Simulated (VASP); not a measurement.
Input of a VASP 6.6.1 run:

File INCAR:

```
SYSTEM = Zn3Cr
ALGO = Normal
EDIFF = 1E-6
ENCUT = 520
GGA = PE
ISIF = 2
ISMEAR = 0
ISPIN = 2
LASPH = .TRUE.
LCHARG = .FALSE.
LMAXMIX = 4
LORBIT = 11
LREAL = .FALSE.
LWAVE = .FALSE.
MAGMOM = 0 0 0 2.36
NBANDS = 36
NELM = 150
PREC = Accurate
SIGMA = 0.1
```

The input KPOINTS:

```
k-points
0
G
  4 4 4
  0 0 0
```

File POSCAR:

```
Zn3Cr
1.0
    3.7777580000      0.0000000000      0.0000000000
    0.0000000000      3.7777580000      0.0000000000
    0.0000000000      0.0000000000      3.7777580000
Zn Cr
3 1
Direct
    0.0000000000      0.5000000000      0.5000000000
    0.5000000000      0.0000000000      0.5000000000
    0.5000000000      0.5000000000      0.0000000000
    0.0000000000      0.0000000000      0.0000000000
```

Potentials or basis: VASP PAW PBE potentials, release 64 (Zn, Cr_pv).

Run with:

```sh
$ cat potpaw_PBE.64/Zn/POTCAR potpaw_PBE.64/Cr_pv/POTCAR > POTCAR
$ mpirun -np 1 vasp_std > vasp.out
```

Q: What does it give for the net moment?

A: 1.03 μB per cell.

Q: Estimate the site moments.

A: Zn -0.04; Cr +1.22 μB.

Q: Predict the pressure.

A: 1.1 GPa.

Caveat: the k mesh is coarse (spacing up to 0.42 Å⁻¹), so the values aren't converged.

Timing: the PBE single point behind this (4 atoms in its input) took 17 s of wall time on one MPI rank of Intel Xeon 6975P-C (Granite Rapids). The host was shared, so the time is rough.
